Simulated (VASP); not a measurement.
# LaSi3Rh with LDA: from relaxation to properties

What structure and properties does LDA give LaSi3Rh, and how near are they to the measured ones? The steps: full relaxation (LDA), second relaxation, single point with fields (LDA), band structure (LDA), density of states (LDA), zone-centre phonons (LDA) and band structure (LDA), changed input. The start is a computed cell from the Materials Project.

Main program and level: VASP 6.6.1; LDA; plane waves and PAW (La, Si, Rh_pv).

**Measured values to reproduce.**

“Specific heat and muSR study on the noncentrosymmetric superconductor LaRhSi3” (2011, arxiv:1108.0193) reports for LaRhSi3, BaNiSn3-type tetragonal, by powder X-ray diffraction (arc-melted polycrystal annealed at 900 C, powdered, 300 K): lattice constant a (a from X-ray Rietveld refinement) 4.2694 ± 0.0003 Å [room-temperature value]; lattice constant c (c from X-ray Rietveld refinement) 9.8357 ± 0.001 Å [room-temperature value].

Most raw output is cut from this account.

## 1. The starting structure

Before any relaxation, the start is as follows. Symmetry: I4mm, No. 107, tetragonal system. The conventional cell has a = 4.270 Å, b = 4.270 Å, c = 9.869 Å, α = 90.00°, β = 90.00°, γ = 90.00°. Nearest to La lie 12 Si at 3.14 to 3.36 Å and 5 Rh at 3.38 to 3.40 Å. Si has 1 Rh at 2.39 Å and 4 Si at 2.60 Å and 4 La at 3.14 Å nearest. Nearest to Si lie 2 Rh at 2.38 Å and 6 Si at 2.60 to 3.02 Å and 4 La at 3.17 to 3.36 Å. Nearest to Rh lie 5 Si at 2.38 to 2.39 Å and 5 La at 3.38 to 3.40 Å. Farther neighbours are not listed.

As a file:

```xyz
5
Lattice="0.0000 -4.2697 0.0000 -4.2697 0.0000 0.0000 2.1349 -2.1349 -4.9346" Properties=species:S:1:pos:R:3 pbc="T T T"
La    0.0000   -4.2697   -0.0049
Si   -2.1349   -2.1349   -0.8692
Si    0.0000   -2.1349   -2.3487
Si   -2.1349   -4.2697   -2.3487
Rh    0.0000   -4.2697   -3.4095
```

## 2. Full relaxation (LDA)

Properties are meant for the cell that this level of theory prefers, so cell and atoms are relaxed first (ISIF = 3) until forces and stress are small; EDIFFG sets the threshold. LDA, the lowest rung, knows the local density alone.

Contents of INCAR:

```
SYSTEM = LaSi3Rh
PREC = Accurate
ENCUT = 400
EDIFF = 1E-06
NELM = 100
ISMEAR = 0
SIGMA = 0.05
LREAL = .FALSE.
ALGO = Normal
GGA = CA
NBANDS = 25
LASPH = .TRUE.
LORBIT = 11
LWAVE = .FALSE.
LCHARG = .FALSE.
KPAR = 4
IBRION = 2
NSW = 60
ISIF = 3
EDIFFG = -0.01
```

Contents of POSCAR:

```
LaSi3Rh
1.0
    0.0000000000     -4.2697357800      0.0000000000
   -4.2697357800      0.0000000000      0.0000000000
    2.1348678900     -2.1348678900     -4.9346317700
La Si Rh
1 3 1
Direct
    0.9994988900      0.0005011100      0.0010022200
    0.4119316800      0.5880683200      0.1761366400
    0.2620189200      0.2379810800      0.4759621600
    0.7620189200      0.7379810800      0.4759621600
    0.6545305800      0.3454694200      0.6909388400
```

Contents of KPOINTS:

```
Automatic mesh
0
Gamma
6 6 6
0 0 0
```

Potentials, in the order of the species: La, Si and Rh_pv (LDA family, release 64).

Launch:

```
mpirun -np 4 vasp_std
```

It took 33 s on 4 MPI ranks of Intel Xeon 6975P-C (Granite Rapids), shared host; peak memory 0.82 GiB; 2.1 min of CPU time.

The k-mesh is coarse for a metal. The run keeps the 8 symmetry operations of its start, so it cannot find a distortion of lower symmetry.

Step by step:

```
step  energy less that of the first step (eV)  largest force (eV/Å)  pressure (GPa)  volume (Å³)
   1                                   0.0000                0.2755           -5.27        89.96
   2                                   0.0287                0.3596            7.45        82.47
   3                                  -0.0616                0.1522           -0.07        86.47
   4                                  -0.0616                0.1557            0.05        86.40
   5                                  -0.0624                0.0223            0.05        86.37
   6                                  -0.0624                0.0200            0.05        86.37
   7                                  -0.0625                0.0067           -0.07        86.43
```

```
conventional cell, symmetrised  before  after  change
                         a (Å)   4.270  4.214  -1.3 %
                         b (Å)   4.270  4.214  -1.3 %
                         c (Å)   9.869  9.737  -1.3 %
              volume (Å³/atom)   17.99  17.29  -3.9 %
```

The relaxed structure:

```
La Si Rh
1.0
     0.00000   -4.21355    0.00000
    -4.21355    0.00000    0.00000
     2.10678   -2.10678   -4.86826
La Si Rh
1 3 1
Direct
  0.99975 0.00025 0.00050
  0.41290 0.58710 0.17421
  0.26181 0.23819 0.47638
  0.76181 0.73819 0.47638
  0.65374 0.34626 0.69253
```

Numbers from this step:

| Item | Value |
| --- | --- |
| electrons | 38 |
| bands | 25 |
| irreducible k-points | 30 |
| symmetry operations | 8 |
| free energy (TOTEN) | -36.69 eV |
| energy at zero smearing | -36.69 eV |
| Fermi energy | 10.21 eV |
| pressure | -0.07305 GPa |
| metallic | yes |
| SCF cycles over all ionic steps | 60 |

It ends with a largest force of 0.007 eV/Å and a pressure of -0.07 GPa.

## 3. Second relaxation

The basis stayed that of the start cell while the cell moved. A rerun from the cell reached resets it; the error of the finite cutoff stays.

INCAR is that of step 2.

Contents of POSCAR:

```
LaSi3Rh
1.0
    0.0000000000     -4.2135519432      0.0000000000
   -4.2135519432      0.0000000000      0.0000000000
    2.1067759716     -2.1067759716     -4.8682582066
La Si Rh
1 3 1
Direct
    0.9997480739      0.0002519261      0.0005038521
    0.4128950033      0.5871049967      0.1742099934
    0.2618099616      0.2381900384      0.4763800769
    0.7618099616      0.7381900384      0.4763800769
    0.6537359896      0.3462640104      0.6925280207
```

KPOINTS is that of step 2.

Launch:

```
mpirun -np 4 vasp_std
```

The job ended after 14 s (4 MPI ranks; peak memory 0.79 GiB).

Little changed from the start: no atom moved by 0.005 Å and no cell edge by 0.1 %.

This step gave:

| Property | Result |
| --- | --- |
| free energy (TOTEN) | -36.68 eV |
| energy at zero smearing | -36.68 eV |
| Fermi energy | 10.22 eV |
| pressure | 0.01389 GPa |
| SCF cycles over all ionic steps | 27 |

It ends with a largest force of 0.008 eV/Å and a pressure of 0.01 GPa. The volume moved by only 0.09 %, so the volume is settled.

## 4. Single point with fields (LDA)

A single point on the relaxed cell gives a clean self-consistent state, with density, ELF and potential written out.

Edit INCAR of step 3 so:

```diff
@@ -14,7 +14,5 @@
 LWAVE = .FALSE.
-LCHARG = .FALSE.
-KPAR = 4
-IBRION = 2
-NSW = 60
-ISIF = 3
-EDIFFG = -0.01
+LCHARG = .TRUE.
+ISIF = 2
+LELF = .TRUE.
+LVHAR = .TRUE.
```

Contents of POSCAR:

```
LaSi3Rh
1.0
    0.0000000000     -4.2121934747      0.0000000000
   -4.2121934747      0.0000000000      0.0000000000
    2.1060967374     -2.1060967374     -4.8670640531
La Si Rh
1 3 1
Direct
    0.9997552198      0.0002447802      0.0004895603
    0.4128816538      0.5871183462      0.1742366924
    0.2618107950      0.2381892050      0.4763784102
    0.7618107950      0.7381892050      0.4763784102
    0.6537405265      0.3462594735      0.6925189470
```

KPOINTS is that of step 3.

Launch:

```
mpirun -np 4 vasp_std
```

Elapsed: 8.4 s, on 4 MPI ranks; peak memory 0.55 GiB; 31 s of CPU time.

This step gave:

* SCF cycles: 14
* bands: 28
* pressure: -0.03573 GPa

Valence electrons inside each PAW sphere by angular momentum. Sphere charges, by row:

```
atom  s (e)  p (e)  d (e)  f (e)  tot (e)
 La1   2.03  5.637  0.807  0.191    8.665
 Si2  0.786  0.886      0      0    1.672
 Si3  0.785  0.851      0      0    1.635
 Si4  0.785  0.851      0      0    1.635
 Rh5  0.443  6.398   7.33      0    14.17
```

Valence density in the ac plane of the conventional cell at fractional y = 0.000, with atoms of La and Si and Rh within 0.2 Å of it. It is the smooth field of the valence electrons, not physical close to the nuclei.

Values in e/Å³, 24 rows by 14 columns, each cell a mean:
```
 0.9  1.5  1.5  0.8  0.2  0.1  0.1  0.1  0.1  0.1  0.4  1.1  1.6  1.2
 1.6  1.4  0.9  0.4  0.2  0.1  0.1  0.1  0.1  0.1  0.2  0.6  1.1  1.5
 0.6  0.5  0.3  0.2  0.1  0.1  0.2  0.2  0.2  0.1  0.1  0.2  0.4  0.5
 0.1  0.1  0.1  0.1  0.2  0.2  0.3  0.3  0.3  0.2  0.2  0.1  0.1  0.1
 0.1  0.1  0.1  0.2  0.3  0.3  0.4  0.4  0.4  0.3  0.2  0.1  0.1  0.1
 0.1  0.1  0.2  0.2  0.3  0.3  0.1  0.0  0.2  0.3  0.3  0.2  0.1  0.1
 0.2  0.2  0.2  0.3  0.4  0.3  0.1  0.0  0.2  0.4  0.3  0.2  0.2  0.2
 0.3  0.3  0.3  0.4  0.4  0.4  0.4  0.4  0.4  0.4  0.4  0.3  0.3  0.3
 0.3  0.4  0.4  0.4  0.4  0.3  0.4  0.4  0.4  0.3  0.4  0.4  0.4  0.3
-0.1  0.2  0.4  0.4  0.3  0.2  0.2  0.2  0.2  0.2  0.3  0.4  0.3  0.0
 0.1  0.3  0.4  0.3  0.2  0.1  0.1  0.1  0.1  0.2  0.3  0.4  0.4  0.2
 0.5  0.5  0.4  0.3  0.2  0.1  0.1  0.1  0.1  0.1  0.2  0.3  0.4  0.5
 0.6  0.5  0.4  0.2  0.1  0.1  0.1  0.1  0.1  0.1  0.2  0.3  0.4  0.6
 2.0  1.4  0.7  0.3  0.2  0.1  0.1  0.1  0.1  0.1  0.2  0.4  0.9  1.8
 6.9  5.0  2.1  0.6  0.3  0.2  0.2  0.2  0.2  0.2  0.4  1.1  3.4  6.2
 9.3  7.2  3.2  0.9  0.4  0.3  0.3  0.3  0.3  0.4  0.5  1.6  5.0  8.5
 6.8  4.9  2.1  0.8  0.5  0.5  0.4  0.4  0.4  0.5  0.6  1.2  3.3  6.1
 1.8  1.3  0.7  0.5  0.5  0.4  0.1  0.0  0.3  0.5  0.5  0.6  0.9  1.6
 0.4  0.3  0.3  0.4  0.4  0.3  0.1  0.0  0.2  0.4  0.4  0.3  0.3  0.4
 0.2  0.2  0.2  0.2  0.3  0.4  0.4  0.3  0.4  0.3  0.3  0.2  0.2  0.2
 0.3  0.2  0.2  0.2  0.2  0.3  0.3  0.4  0.3  0.2  0.2  0.2  0.2  0.3
 1.0  0.8  0.5  0.3  0.2  0.2  0.2  0.2  0.2  0.2  0.2  0.4  0.7  0.9
 1.5  1.6  1.2  0.6  0.2  0.1  0.1  0.1  0.1  0.2  0.4  0.9  1.5  1.6
 0.4  1.3  1.6  0.9  0.3  0.1  0.1  0.1  0.1  0.2  0.5  1.2  1.6  0.8
```
Columns run along a (4.2 Å), rows up along c (9.7 Å), edges of the conventional cell, whose origin can differ from the input's. Atoms in or near the plane, at fractional coordinates: La at (0.00, 0.00), Si at (0.00, 0.59), Si at (0.50, 0.24), Si at (0.50, 0.74), Rh at (0.00, 0.35).

Electrostatic potential energy in the ac plane of the conventional cell at fractional y = 0.000, with atoms of La and Si and Rh within 0.2 Å of it. With pseudopotentials it is smooth inside the atoms' cores, unlike the true potential.

Values in eV, 24 rows by 14 columns, each cell a mean:
```
-100  -90  -54  -21   -6    0    2    2    1   -2  -11  -34  -73  -98
 -61  -47  -25  -10   -3    1    2    2    2   -1   -5  -16  -35  -56
 -15  -12   -7   -3    0    1    1    1    1    1   -1   -4   -9  -14
  -2   -2   -1    0   -1   -3   -5   -5   -4   -2    0    0   -1   -2
   1    1    1   -1   -6  -18  -37  -42  -28  -11   -3    0    1    1
   2    2    1   -3  -15  -52  -90  -97  -75  -32   -8   -1    1    2
  -1    0   -1   -4  -16  -56  -93 -100  -79  -35   -8   -2    0    0
 -14   -9   -5   -4   -7  -22  -46  -52  -35  -13   -5   -4   -6  -12
 -67  -47  -18   -5   -3   -4   -7   -8   -5   -3   -3   -9  -30  -59
-102  -82  -36   -8   -1    1    1    1    1    0   -3  -17  -58  -96
 -88  -66  -27   -6    0    2    2    2    2    1   -2  -12  -44  -80
 -30  -19   -7   -1    1    2    2    2    2    2    0   -4  -12  -26
  -7   -5   -1    1    2    2    2    2    2    2    2    0   -3   -6
 -31  -23   -9   -1    2    2    2    2    2    2    1   -3  -16  -28
 -63  -54  -33   -9    0    2    2    2    2    1   -2  -19  -44  -60
 -73  -64  -44  -16   -2   -3   -4   -5   -3   -2   -6  -28  -55  -70
 -63  -54  -33  -11   -7  -17  -36  -42  -28  -11   -6  -20  -44  -59
 -29  -22  -10   -5  -15  -51  -90  -97  -75  -32   -8   -6  -15  -26
  -2   -1   -1   -3  -16  -55  -93 -100  -79  -34   -8   -2   -1   -2
   0    1    0   -2   -7  -22  -46  -52  -35  -13   -4    0    1    1
  -5   -4   -2   -1   -2   -4   -7   -8   -6   -3   -2   -2   -3   -5
 -29  -22  -12   -5   -2    0    1    1    0   -1   -3   -8  -17  -26
 -84  -69  -38  -15   -4    0    2    2    1   -2   -8  -23  -53  -79
-103  -97  -62  -24   -7   -1    2    2    1   -3  -12  -39  -82 -102
```
Columns run along a (4.2 Å; values clipped at the 3rd and 97th percentile), rows up along c (9.7 Å), edges of the conventional cell, whose origin can differ from the input's. Atoms in or near the plane, at fractional coordinates: La at (0.00, 0.00), Si at (0.00, 0.59), Si at (0.50, 0.24), Si at (0.50, 0.74), Rh at (0.00, 0.35).

ELF in the ac plane of the conventional cell at fractional y = 0.000, with atoms of La and Si and Rh within 0.2 Å of it. It is the smooth field of the valence electrons, not physical close to the nuclei.

Ten even steps from '_' (0.02) to '@' (0.85), each cell a mean:
```
**%%@@##::________..++@@@@##
@@@@%%==......::....::**@@@@
##**--....--++++==::..::==**
......::==**%%%%##**--..__..
__..::==**########**++--..__
::::--++++==::::--++++==::::
++++++****++::..--****++++++
**####%%%%%%####%%%%%%%%####
==**%%@@@@@@@@@@@@@@@@%%##++
..--##%%%%##########%%%%++::
==++####**==------++##%%**==
%%%%%%##++::......--**##%%%%
++++++++==::..__..--==++++++
==----------::::::--------==
::--==----==++++++==----==--
__::==--==##%%%%##**------__
::--====##%%####%%%%++====--
==----++%%##--::++%%##==----
----==**##++::..--####++----
::::--++**##******##**==--::
--::..::==##%%@@%%**--..::::
%%##++::::==**##++--::==**%%
@@@@@@**::..::--::..==%%@@@@
==##@@%%--________..**@@@@**
```
Columns run along a (4.2 Å), rows up along c (9.7 Å), edges of the conventional cell, whose origin can differ from the input's. Atoms in or near the plane, at fractional coordinates: La at (0.00, 0.00), Si at (0.00, 0.59), Si at (0.50, 0.24), Si at (0.50, 0.74), Rh at (0.00, 0.35).

In this run the pressure is -0.04 GPa, small enough to go on.

## 5. Band structure (LDA)

Levels along the symmetry lines show where the bands peak and cross; KPOINTS_OPT computes them in the converged potential.

Contents of INCAR:

```
SYSTEM = LaSi3Rh
PREC = Accurate
ENCUT = 400
EDIFF = 1E-06
NELM = 100
ISMEAR = 0
SIGMA = 0.05
LREAL = .FALSE.
ALGO = Normal
GGA = CA
NBANDS = 34
LASPH = .TRUE.
LORBIT = 11
LWAVE = .FALSE.
LCHARG = .FALSE.
KPAR = 4
```

POSCAR is that of step 4.

KPOINTS is that of step 4.

Contents of KPOINTS_OPT:

```
Line mode
16
Line-mode
Reciprocal
  0.00000000   0.00000000   0.00000000 GAMMA
 -0.50000000  -0.50000000   0.00000000 X

 -0.50000000  -0.50000000   0.00000000 X
 -0.40637485  -0.59362515   0.09362515 Y

 -0.40637485  -0.59362515   0.09362515 Y
  0.00000000  -0.59362515   0.29681257 S

  0.00000000  -0.59362515   0.29681257 S
  0.00000000   0.00000000   0.00000000 GAMMA

  0.00000000   0.00000000   0.00000000 GAMMA
  0.00000000   0.00000000  -0.50000000 Z

  0.00000000   0.00000000  -0.50000000 Z
  0.00000000  -0.40637485  -0.29681257 S1

  0.00000000  -0.40637485  -0.29681257 S1
  0.00000000  -0.50000000   0.00000000 N

  0.00000000  -0.50000000   0.00000000 N
 -0.50000000  -0.50000000  -0.25000000 P

 -0.50000000  -0.50000000  -0.25000000 P
 -0.40637485  -0.40637485  -0.50000000 Y1

 -0.40637485  -0.40637485  -0.50000000 Y1
  0.00000000   0.00000000  -0.50000000 Z

 -0.50000000  -0.50000000   0.00000000 X
 -0.50000000  -0.50000000  -0.25000000 P
```

Launch:

```
mpirun -np 4 vasp_std
```

It took 33 s on 4 MPI ranks; peak memory 0.96 GiB.

Spin-orbit coupling is off here; with elements this heavy it splits and shifts levels by tenths of an eV or more. The cell is typed on its shortest vectors, so the axes of tensors and the coordinates of k-points follow the printed cell and not the standard setting.

This step gave:

| Item | Value |
| --- | --- |
| SCF cycles | 13 |
| bands | 34 |
| pressure | -0.02171 GPa |

Electronic bands along the path, in eV, zero at the Fermi level; # counts the bands kept:

```
          point     #8     #9    #10    #11    #12   #13   #14   #15
              Γ  -2.72  -1.83  -1.83   0.22   0.22  1.25  1.45  2.12
0.53 of the way  -2.46  -2.05  -1.59  -1.22   0.72  1.68  2.05  2.22
              X  -2.81  -2.73  -2.16  -1.93   1.87  1.99  2.19  2.40
0.47 of the way  -2.70  -2.69  -2.20  -1.84   1.81  2.01  2.17  2.40
              Y  -2.66  -2.39  -2.21  -1.63   1.63  2.02  2.08  2.34
0.47 of the way  -2.85  -1.92  -1.20  -1.14   0.95  1.62  1.95  2.10
              S  -2.66  -2.11  -1.28  -0.36   0.54  1.71  2.02  2.08
0.47 of the way  -2.21  -1.94  -1.56  -1.18  -1.04  1.67  2.16  2.21
              Γ  -2.72  -1.83  -1.83   0.22   0.22  1.25  1.45  2.12
0.53 of the way  -2.26  -2.26  -1.07   0.72   0.76  0.76  1.46  2.04
              Z  -2.53  -2.34  -0.24   0.70   0.70  1.39  1.49  1.97
0.47 of the way  -2.74  -1.98   0.03   0.55   1.11  1.24  1.64  1.71
             S1  -2.66  -2.11  -1.28  -0.36   0.54  1.71  2.02  2.08
0.47 of the way  -2.44  -2.29  -1.48  -0.50   0.19  1.63  1.89  2.17
              N  -2.65  -2.23  -1.41  -0.55  -0.06  1.46  1.79  2.23
0.47 of the way  -2.92  -2.33  -1.70  -0.99   0.83  1.64  2.06  2.19
              P  -2.93  -2.55  -2.55  -1.99   1.32  2.08  2.08  2.40
0.53 of the way  -2.75  -2.62  -2.33  -1.82   1.57  2.01  2.14  2.38
             Y1  -2.66  -2.39  -2.21  -1.63   1.63  2.02  2.08  2.34
0.53 of the way  -3.00  -0.93  -0.24   0.06   0.32  0.70  1.81  1.98
              Z  -2.53  -2.34  -0.24   0.70   0.70  1.39  1.49  1.97
      jump to X  -2.81  -2.73  -2.16  -1.93   1.87  1.99  2.19  2.40
0.53 of the way  -2.79  -2.74  -2.30  -1.96   1.56  2.02  2.15  2.40
              P  -2.93  -2.55  -2.55  -1.99   1.32  2.08  2.08  2.40
```

Of the projections kept (La, Si, Rh), the largest for each band there; the rest of the weight can lie on other orbitals:

```
point       #8       #9      #10      #11      #12      #13      #14      #15
    Γ  Rh 0.83  Rh 0.76  Rh 0.76  Si 0.48  Si 0.48  Si 0.54  Rh 0.55  La 0.98
    X  Rh 0.60  Rh 0.86  Si 0.49  Rh 0.79  La 0.78  La 0.94  La 0.93  La 0.99
    Y  Rh 0.80  Rh 0.61  Rh 0.79  Rh 0.60  La 0.77  La 0.89  La 0.92  La 0.93
    S  Rh 0.53  Si 0.40  Si 0.51  Rh 0.45  Rh 0.50  La 0.73  La 0.82  La 0.78
    Γ  Rh 0.83  Rh 0.76  Rh 0.76  Si 0.48  Si 0.48  Si 0.54  Rh 0.55  La 0.98
    Z  Rh 0.56  Rh 0.52  Si 0.52  La 0.73  La 0.73  La 0.65  La 0.71  La 1.00
```

There is no gap at this level.

## 6. Density of states (LDA)

A density of states needs more k-points than a total energy; ISMEAR = -5 takes tetrahedra, and LORBIT projects the states on the PAW spheres. The mesh is finer than in the run before.

Edit INCAR of step 5 so:

```diff
@@ -5,3 +5,3 @@
 NELM = 100
-ISMEAR = 0
+ISMEAR = -5
 SIGMA = 0.05
@@ -16 +16,2 @@
 KPAR = 4
+NEDOS = 2001
```

POSCAR is that of step 5.

Contents of KPOINTS:

```
Automatic mesh
0
Gamma
9 9 9
0 0 0
```

Launch:

```
mpirun -np 4 vasp_std
```

Run time: 20 s. Hardware: 4 MPI ranks; peak memory 1.1 GiB.

On this mesh force components of up to 0.08 eV/Å appear, so the relaxed positions are not converged with the sampling. With tetrahedra the forces and stress of a metal are not exact derivatives of the energy.

Numbers from this step:

| Item | Value |
| --- | --- |
| SCF cycles | 16 |
| irreducible k-points | 75 |
| free energy (TOTEN) | -36.69 eV |
| Fermi energy | 10.17 eV |
| pressure | 0.1476 GPa |
| DOS at the Fermi level | 2.130 states/eV/cell |

The density of states has structure finer than the step of the table below, so its rows give means over 1 eV, whole bins alone (the curve runs from -12.0 to 2.29 eV). Peaks (eV: height): total -4.8: 5.35, -4.4: 8.16, -2.8: 6.11, 2.2: 16.3; Rh d -4.4: 3.49, -4.1: 2.40, -3.0: 2.97, -2.8: 2.89; Si p -4.8: 0.861, -4.4: 1.19, -4.1: 0.580, -2.1: 0.711; La d -2.8: 0.260, -1.4: 0.371, 2.0: 0.786, 2.2: 0.728.

States under -12.0 eV and over 2.3 eV are left out. The density of states by energy, zero at the Fermi level; means over each step; values in states/eV/cell:

```
energy (eV)  total     Rh d     La f    Si p     La d    Si s     Rh s
        -11  0.587  0.00423   7.3e-5  0.0107  0.00158   0.209   0.0204
        -10   1.21   0.0284   6.0e-4  0.0439   0.0115   0.425   0.0170
         -9  0.579   0.0241   6.0e-4  0.0268  0.00775   0.194   0.0232
         -8   1.52    0.112  0.00277  0.0656   0.0243   0.512   0.0536
         -7   1.58    0.193  0.00577  0.0761   0.0298   0.502   0.0536
         -6  0.558   0.0895  0.00308  0.0354  0.00831   0.159   0.0173
         -5   2.96     1.02  0.00891   0.501   0.0567  0.0430   0.0608
         -4   4.23     2.03   0.0131   0.519   0.0873  0.0403   0.0982
         -3   4.23     2.18   0.0218   0.389    0.139  0.0690   0.0342
         -2   3.34     1.02   0.0380   0.453    0.192  0.0574   0.0337
         -1   2.36    0.474   0.0582   0.322    0.194  0.0764   0.0167
          0   1.64    0.264    0.107   0.236    0.133  0.0582  0.00715
          1   1.93    0.190    0.322   0.193    0.229  0.0596   0.0171
```

Force by atom:

```
atom  x (eV/Å)  y (eV/Å)  z (eV/Å)    size
 La1    0.0000    0.0000   -0.0094  0.0094
 Si2    0.0000    0.0000   -0.0822  0.0822
 Si3    0.0000    0.0000    0.0098  0.0098
 Si4    0.0000    0.0000    0.0098  0.0098
 Rh5    0.0000    0.0000    0.0721  0.0721
```

The finer mesh and the other smearing move the Fermi level by -0.06 eV from the 6×6×6 run, one measure of the sampling error in the zero of the bands above. Of the states within 0.3 eV of the Fermi level, the largest shares in the PAW spheres are Rh d 16 %, Si p 15 % and La d 8 %. The rest lies in smaller channels or between the spheres.

[end of part 1 of 2]

[Lines on the potential files, build, host, timing and source positions are cut from VASP's logs without a mark.]

[Logs are printed without paths, hosts, clocks, repeated set-up lines and the standing remarks that a program may print on its own settings, such as how far it seeks lower states.]

[Hosts, paths, dates, database ids (printed as entryN), source tags and the programs' standing remarks are cut or masked in the printed files.]

[A measured line is paired with the nearest computed mode of its activity, which favours agreement.]

[In band tables of VASP the shares of atoms and orbitals are scaled to a sum of 1 inside the atoms' spheres.]
